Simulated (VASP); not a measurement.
Runs of VASP 6.6.1 on CoNi2Pt4. The cell holds a slab with vacuum, 7 atoms: a = 2.689 Å, b = 2.689 Å, c = 25.988 Å, α = 90.00°, β = 90.00°, γ = 90.00°. 

```tsv
task	level	potentials or basis	U	cell	k mesh	smearing	gap on the mesh (eV)	moment (μB)	largest force (eV/Å)	work function (eV)
single point	LDA	VASP PAW LDA potentials, release 64 (Pt, Ni, Co)	-	as given	7 × 7 × 1	fermi-dirac 0.05 eV	none	(b)	0.78	-
single point	PBE	VASP PAW PBE potentials, release 64 (Pt, Ni, Co)	-	the (0 0 1) slab of CoNiPt2, cut from the database cell, not relaxed	10 × 10 × 1	fermi-dirac 0.05 eV	none	5.13	0.41	5.59
single point	LDA+U	VASP PAW LDA potentials, release 64 (Pt, Ni, Co)	Co d U = 5 eV, Ni d U = 5 eV, Pt d U = 5 eV	as given	7 × 7 × 1	fermi-dirac 0.05 eV	none	5.57	1.06	-
work function	PBE	VASP PAW PBE potentials, release 64 (Pt, Ni, Co)	-	the (0 0 1) slab of CoNiPt2, cut from the database cell, not relaxed	10 × 10 × 1	gaussian 0.05 eV	none	5.16	0.39	5.59
single point	LDA+U	VASP PAW LDA potentials, release 64 (Pt, Ni, Co)	Co d U = 4 eV, Ni d U = 4 eV, Pt d U = 4 eV	as given	7 × 7 × 1	fermi-dirac 0.05 eV	none	(c)	1.03	-
single point	LDA+U	VASP PAW LDA potentials, release 64 (Pt, Ni, Co)	Co d U = 3 eV, Ni d U = 3 eV, Pt d U = 3 eV	as given	7 × 7 × 1	fermi-dirac 0.05 eV	none	5.44	1.03	-
single point	LDA+U	VASP PAW LDA potentials, release 64 (Pt, Ni, Co)	Co d U = 2 eV, Ni d U = 2 eV, Pt d U = 2 eV	as given	7 × 7 × 1	fermi-dirac 0.05 eV	none	(a)	1.00	-
single point	LDA+U	VASP PAW LDA potentials, release 64 (Pt, Ni, Co)	Co d U = 8 eV, Ni d U = 8 eV, Pt d U = 8 eV	as given	7 × 7 × 1	fermi-dirac 0.05 eV	none	5.59	1.68	-
```

Alike in all rows: spin collinear, ferromagnetic start; cutoff (eV) 520.

Task: Fill in the values left out.

Result: (a) 5.21; (b) 4.31; (c) 5.63.

Caveats: the U is typed as a test and isn't derived for this compound (some runs).

A k mesh can miss the band edges, and the runs leave out spin-orbit coupling on Pt.

A gap of «none» marks a metal or a gap under the smearing width.

Not every run made on this cell is shown here.

Time and hardware: 8 timed runs behind this took 3.5 to 12 min of wall time each (median 5.7 min), on one MPI rank of Intel Xeon 6975P-C (Granite Rapids) or Intel Xeon Platinum 8559C (Emerald Rapids). Among them: LDA single point, 3.5 min; LDA+U single point (5 runs), 4.1 to 7.8 min each; PBE single point, 12 min. Launch command: `mpirun -np 1 vasp_std > vasp.out`. This isn't a like-for-like benchmark. The hosts were shared, so the times are rough.
